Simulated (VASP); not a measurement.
# Lattice of TiOs across functionals and dispersion corrections

How close do the usual functionals, with and without dispersion, come to the cell of TiOs? The levels: PBEsol, LDA, PBE, r2SCAN and PBEsol + D3(BJ). The start is a cell from a database of measured crystal structures.

Main program and level: VASP 6.6.1; PBEsol; plane waves and PAW (Ti_sv, Os), in the first sound run; inputs show where later runs differ.

## 1. The starting structure

Before any relaxation, the start is as follows. It takes space group Pm-3m (No. 221, cubic). The conventional cell has a = 3.080 Å, b = 3.080 Å, c = 3.080 Å, α = 90.00°, β = 90.00°, γ = 90.00°. Nearest to Ti lie 8 Os at 2.67 Å. Nearest to Os lie 8 Ti at 2.67 Å. Farther neighbours are not listed.

Coordinates:

```cif
data_structure
_symmetry_space_group_name_H-M 'Pm-3m'
_symmetry_Int_Tables_number 221
_cell_length_a 3.0800
_cell_length_b 3.0800
_cell_length_c 3.0800
_cell_angle_alpha 90.000
_cell_angle_beta 90.000
_cell_angle_gamma 90.000
_cell_volume 29.22
loop_
_atom_site_label
_atom_site_type_symbol
_atom_site_symmetry_multiplicity
_atom_site_Wyckoff_symbol
_atom_site_fract_x
_atom_site_fract_y
_atom_site_fract_z
_atom_site_occupancy
Ti1 Ti 1 b 0.50000 0.50000 0.50000 1
Os1 Os 1 a 0.00000 0.00000 0.00000 1
```

## 2. Relaxation with PBEsol

The start need not lie at this functional's minimum. ISIF = 3 frees volume, shape and positions, and EDIFFG sets the threshold on forces and stress at which the search stops. PBEsol restores the gradient expansion of exchange and is tuned for the cells of solids.

The input, INCAR:

```
SYSTEM = TiOs
PREC = Accurate
ENCUT = 520
EDIFF = 1E-06
NELM = 100
ISMEAR = -1
SIGMA = 0.05
LREAL = .FALSE.
ALGO = Normal
GGA = PS
NBANDS = 16
LASPH = .TRUE.
LORBIT = 11
LWAVE = .FALSE.
LCHARG = .FALSE.
KPAR = 2
IBRION = 2
NSW = 60
ISIF = 3
EDIFFG = -0.01
```

The input, POSCAR:

```
TiOs
1.0
    3.0800000000      0.0000000000      0.0000000000
    0.0000000000      3.0800000000      0.0000000000
    0.0000000000      0.0000000000      3.0800000000
Ti Os
1 1
Direct
    0.5000000000      0.5000000000      0.5000000000
    0.0000000000      0.0000000000      0.0000000000
```

The input, KPOINTS:

```
Automatic mesh
0
Gamma
6 6 6
0 0 0
```

PAW data sets: Ti_sv and Os (PBE family, release 64).

Run with:

```bash
$ mpirun -np 2 vasp_std
```

Log:

```text
[banner, memory and clock lines left out]
running    2 mpi-ranks, on    1 nodes
 distrk:  each k-point on    1 cores,    2 groups
 distr:  one band on    1 cores,    1 groups

 POSCAR found type information on POSCAR TiOs
 POSCAR found :  2 types and       2 ions
|                                                                             |
|               ----> ADVICE to this user running VASP <----                  |
|                                                                             |
|     You enforced a specific xc type in the INCAR file but a different       |
|     [... a line on the potential file left out ...]
|     I HOPE YOU KNOW WHAT YOU ARE DOING!                                     |
|                                                                             |

 LDA part: xc-table for (Slater+PW92), standard interpolation
 POSCAR, INCAR and KPOINTS ok, starting setup
 FFT: planning ... GRIDC
 FFT: planning ... GRID_SOFT
 FFT: planning ... GRID
 WAVECAR not read
 entering main loop
       N       E                     dE             d eps       ncg     rms          rms(c)
DAV:   1     0.172444173255E+03    0.17244E+03   -0.10581E+04   656   0.142E+03
DAV:   2    -0.934871590588E+01   -0.18179E+03   -0.17649E+03   720   0.411E+02
DAV:   3    -0.236691950397E+02   -0.14320E+02   -0.14145E+02  1024   0.102E+02
DAV:   4    -0.242181896098E+02   -0.54899E+00   -0.54853E+00   736   0.160E+01
DAV:   5    -0.242390407407E+02   -0.20851E-01   -0.20851E-01   896   0.247E+00    0.162E+01
DAV:   6    -0.226840572474E+02    0.15550E+01   -0.96278E+00   728   0.336E+01    0.995E+00
DAV:   7    -0.222325630285E+02    0.45149E+00   -0.52406E+00   888   0.184E+01    0.424E+00
DAV:   8    -0.220014974174E+02    0.23107E+00   -0.11573E+00   752   0.109E+01    0.127E+00
DAV:   9    -0.220009231159E+02    0.57430E-03   -0.64272E-02   728   0.335E+00    0.356E-01
DAV:  10    -0.220018499537E+02   -0.92684E-03   -0.35573E-03   904   0.524E-01    0.172E-01
DAV:  11    -0.220019758153E+02   -0.12586E-03   -0.43624E-04   728   0.197E-01    0.469E-02
DAV:  12    -0.220019502247E+02    0.25591E-04   -0.73632E-05   856   0.793E-02    0.128E-02
DAV:  13    -0.220019512226E+02   -0.99793E-06   -0.78815E-06   656   0.275E-02
   1 F= -.22001951E+02 E0= -.21999917E+02  d E =-.220020E+02
 curvature:   0.00 expect dE= 0.000E+00 dE for cont linesearch  0.000E+00
 trial: gam= 0.00000 g(F)=  0.000E+00 g(S)=  0.536E-01 ort = 0.000E+00 (trialstep = 0.100E+01)
 search vector abs. value=  0.536E-01
 bond charge predicted
       N       E                     dE             d eps       ncg     rms          rms(c)
DAV:   1    -0.226581749198E+02   -0.65622E+00   -0.17926E+01   664   0.521E+01    0.845E+00
DAV:   2    -0.220938424102E+02    0.56433E+00   -0.28642E+00   752   0.213E+01    0.355E+00
DAV:   3    -0.219974340443E+02    0.96408E-01   -0.14352E+00   840   0.916E+00    0.221E+00
DAV:   4    -0.219357547209E+02    0.61679E-01   -0.41411E-01   744   0.663E+00    0.772E-01
DAV:   5    -0.219480531368E+02   -0.12298E-01   -0.39578E-02   784   0.163E+00    0.336E-01
DAV:   6    -0.219535526896E+02   -0.54996E-02   -0.96134E-03   968   0.441E-01    0.318E-01
DAV:   7    -0.219571319093E+02   -0.35792E-02   -0.30503E-03   792   0.426E-01    0.172E-01
DAV:   8    -0.219587805929E+02   -0.16487E-02   -0.41776E-03   992   0.276E-01    0.513E-02
DAV:   9    -0.219588449023E+02   -0.64309E-04   -0.13905E-04   760   0.615E-02    0.456E-02
DAV:  10    -0.219588893239E+02   -0.44422E-04   -0.90700E-05   960   0.562E-02    0.220E-02
DAV:  11    -0.219588909994E+02   -0.16754E-05   -0.11325E-05   656   0.264E-02    0.651E-03
DAV:  12    -0.219588908625E+02    0.13681E-06   -0.54021E-07   384   0.726E-03
   2 F= -.21958891E+02 E0= -.21956859E+02  d E =0.430604E-01
 trial-energy change:    0.043060  1 .order    0.044943   -0.053551    0.143436
 step:   0.2835(harm=  0.2718)  dis= 0.00000  next Energy=   -22.009585 (dE=-0.763E-02)
 bond charge predicted
       N       E                     dE             d eps       ncg     rms          rms(c)
DAV:   1    -0.223866553108E+02   -0.42776E+00   -0.93736E+00   656   0.393E+01    0.630E+00
DAV:   2    -0.221450080530E+02    0.24165E+00   -0.26503E+00   784   0.189E+01    0.300E+00
DAV:   3    -0.220164015022E+02    0.12861E+00   -0.10300E+00   848   0.796E+00    0.138E+00
DAV:   4    -0.219973854950E+02    0.19016E-01   -0.20168E-01   816   0.438E+00    0.501E-01
DAV:   5    -0.220031122454E+02   -0.57268E-02   -0.14480E-02   768   0.107E+00    0.282E-01
DAV:   6    -0.220067372160E+02   -0.36250E-02   -0.55592E-03  1016   0.303E-01    0.255E-01
DAV:   7    -0.220072661701E+02   -0.52895E-03   -0.11690E-04   656   0.904E-02    0.224E-01
DAV:   8    -0.220095965135E+02   -0.23303E-02   -0.48388E-03   888   0.477E-01    0.459E-02
DAV:   9    -0.220096383955E+02   -0.41882E-04   -0.89522E-04   720   0.175E-01    0.534E-02
DAV:  10    -0.220096761482E+02   -0.37753E-04   -0.90384E-05   864   0.685E-02    0.261E-02
DAV:  11    -0.220096800102E+02   -0.38620E-05   -0.18416E-05   784   0.306E-02    0.982E-03
DAV:  12    -0.220096795246E+02    0.48551E-06   -0.84349E-07   464   0.872E-03
   3 F= -.22009680E+02 E0= -.22007688E+02  d E =-.772830E-02
 curvature:  -0.14 expect dE=-0.152E-05 dE for cont linesearch -0.152E-05
 trial: gam=-0.01422 g(F)=  0.415E-67 g(S)=  0.112E-04 ort = 0.773E-03 (trialstep = 0.857E+00)
 search vector abs. value=  0.242E-08
 reached required accuracy - stopping structural energy minimisation
```

Wall time 33 s (2 MPI ranks of AMD EPYC 7R43, shared host); peak memory 0.22 GiB.

Lines that name or quote the potential files are left out of all logs, and their timing lines are given in words.

From OUTCAR (step 2):

```text
ion  position               nearest neighbor table
   1  0.500  0.500  0.500-   2 2.67   2 2.67   2 2.67   2 2.67   2 2.67   2 2.67   2 2.67   2 2.67

  LATTYP: Found a simple cubic cell.
 ALAT       =     3.0800000000

 Subroutine GETGRP returns: Found 48 space group operations
 (whereof 48 operations were pure point group operations)

The static configuration has the point symmetry O_h .

 Found     20 irreducible k-points:

   k-points           NKPTS =     20   k-points in BZ     NKDIM =     20   number of bands    NBANDS=     16

   dimension x,y,z NGX =    24 NGY =   24 NGZ =   24
   dimension x,y,z NGXF=    48 NGYF=   48 NGZF=   48

   ENCUT  =  520.0 eV  38.22 Ry    6.18 a.u.   5.73  5.73  5.73*2*pi/ulx,y,z

   NELECT =      20.0000    total number of electrons

 k-points in reciprocal lattice and weights: Automatic mesh
   0.00000000  0.00000000  0.00000000       0.005
   0.16666667  0.00000000  0.00000000       0.028
   0.33333333  0.00000000  0.00000000       0.028
   0.50000000  0.00000000  0.00000000       0.014
   0.16666667  0.16666667  0.00000000       0.056
   0.33333333  0.16666667  0.00000000       0.111
   0.50000000  0.16666667  0.00000000       0.056
   0.33333333  0.33333333  0.00000000       0.056
   0.50000000  0.33333333  0.00000000       0.056
[...]
0.50000000  0.50000000  0.33333333       0.028
   0.50000000  0.50000000  0.50000000       0.005

 average (electrostatic) potential at core
       1 -71.1979       2 -42.3569

 E-fermi :   9.5769

 k-point     1 :       0.0000    0.0000    0.0000
  band No.  band energies     occupation
    ...
      6       4.0645      2.00000
      7       4.0646      2.00000
      8       8.1230      2.00000
      9       8.1230      2.00000
     10       8.1230      2.00000
     11      11.3774      0.00000
     12      11.3774      0.00000
     13      13.2708      0.00000
     14      13.2708      0.00000
     15      13.2709      0.00000
    ...

 k-point     2 :       0.1667    0.0000    0.0000
  band No.  band energies     occupation
    ...
      6       4.3530      2.00000
      7       4.5189      2.00000
      8       8.0198      2.00000
      9       8.0198      2.00000
     10       8.3468      2.00000
     11      10.7807      0.00000
     12      11.5840      0.00000
     13      12.1898      0.00000
     14      12.1898      0.00000
     15      12.9115      0.00000
    ...

 k-point     3 :       0.3333    0.0000    0.0000
  band No.  band energies     occupation
    ...
      7       5.5184      2.00000
      8       7.8585      2.00000
      9       7.8585      2.00000
     10       8.9278      2.00000
     11       9.4448      1.86699
     12      10.7518      0.00000
     13      10.7518      0.00000
     14      11.8599      0.00000
     15      12.0682      0.00000
     16      14.0337      0.00000

  Total       -0.0124159     -0.0124159     -0.0124159     -0.0000000     -0.0000000     -0.0000000
  in kB       -0.6929825     -0.6929825     -0.6929825     -0.0000000     -0.0000000     -0.0000000
  external PRESSURE =      -0.6929825 kB  Pullay stress =       0.0000000 kB

  energy-cutoff  :      520.00
  volume of cell :       28.71
      direct lattice vectors                 reciprocal lattice vectors
     3.061881628  0.000000000  0.000000000     0.326596558 -0.000000000  0.000000000
     0.000000000  3.061881628  0.000000000    -0.000000000  0.326596558 -0.000000000
    -0.000000000  0.000000000  3.061881628     0.000000000 -0.000000000  0.326596558

 POSITION                                       TOTAL-FORCE (eV/Angst)
 -----------------------------------------------------------------------------------
      1.53094      1.53094      1.53094         0.000000      0.000000      0.000000
      0.00000      0.00000      0.00000        -0.000000      0.000000      0.000000
 -----------------------------------------------------------------------------------
    total drift:                                0.000000      0.000000     -0.000000

  FREE ENERGIE OF THE ION-ELECTRON SYSTEM (eV)
  ---------------------------------------------------
  free  energy   TOTEN  =       -22.0096795246 eV

  energy  without entropy=      -22.0056962539  energy(sigma->0) =      -22.00768789

 reached required accuracy - stopping structural energy minimisation

 total charge
# of ion       s       p       d       tot
------------------------------------------
    1        2.253   6.242   1.914  10.409
    2        0.681   0.632   6.070   7.383
--------------------------------------------------
tot          2.934   6.874   7.984  17.793

[... 3 further parts left out ...]
```

CONTCAR:

```
TiOs
   1.00000000000000
     3.0618816281219594    0.0000000000000000    0.0000000000000000
     0.0000000000000000    3.0618816281219594    0.0000000000000000
    -0.0000000000000000    0.0000000000000000    3.0618816281219594
  Ti              Os
     1     1
Direct
     0.5000000000000000    0.5000000000000000    0.5000000000000000
     0.0000000000000000    0.0000000000000000    0.0000000000000000
```

The k-mesh is coarse for a metal. The PAW data sets were made with PBE, which is usual practice but a small mismatch for other functionals. The run keeps the 48 symmetry operations of its start, so it cannot find a distortion of lower symmetry.

Step by step:

```
step  energy less that of the first step (eV)  largest force (eV/Å)  pressure (GPa)  volume (Å³)
   1                                   0.0000                0.0000           -4.72        29.22
   2                                   0.0431                0.0000           13.46        27.44
   3                                  -0.0077                0.0000           -0.07        28.71
```

```
conventional cell, symmetrised  before  after  change
                         a (Å)   3.080  3.062  -0.6 %
                         b (Å)   3.080  3.062  -0.6 %
                         c (Å)   3.080  3.062  -0.6 %
              volume (Å³/atom)   14.61  14.35  -1.8 %
```

Final coordinates:

```xyz
2
Lattice="3.0619 0.0000 0.0000 0.0000 3.0619 0.0000 0.0000 0.0000 3.0619" Properties=species:S:1:pos:R:3 pbc="T T T"
Ti    1.5309    1.5309    1.5309
Os    0.0000    0.0000    0.0000
```

This step gave:

```
electrons                       : 20
bands                           : 16
irreducible k-points            : 20
symmetry operations             : 48
free energy (TOTEN)             : -22.01 eV
energy at zero smearing         : -22.01 eV
Fermi energy                    : 9.577 eV
pressure                        : -0.06930 GPa
metallic                        : yes
SCF cycles over all ionic steps : 37
```

It ends with forces that vanish by symmetry and a pressure of -0.07 GPa. The volume lies -1.8 % from that of the database's start, which holds the thermal and zero-point expansion of its experiment. The conventional cell has a = 3.062 Å.

(Continued in part 2 of 3.)

[Lines on the potential files, build, host, timing and source positions are cut from VASP's logs without a mark.]

[Logs are printed without paths, hosts, clocks, repeated set-up lines and the standing remarks that a program may print on its own settings, such as how far it seeks lower states.]

[Hosts, paths, dates, database ids (printed as entryN), source tags and the programs' standing remarks are cut or masked in the printed files.]

[A measured line is paired with the nearest computed mode of its activity, which favours agreement.]

[In band tables of VASP the shares of atoms and orbitals are scaled to a sum of 1 inside the atoms' spheres.]
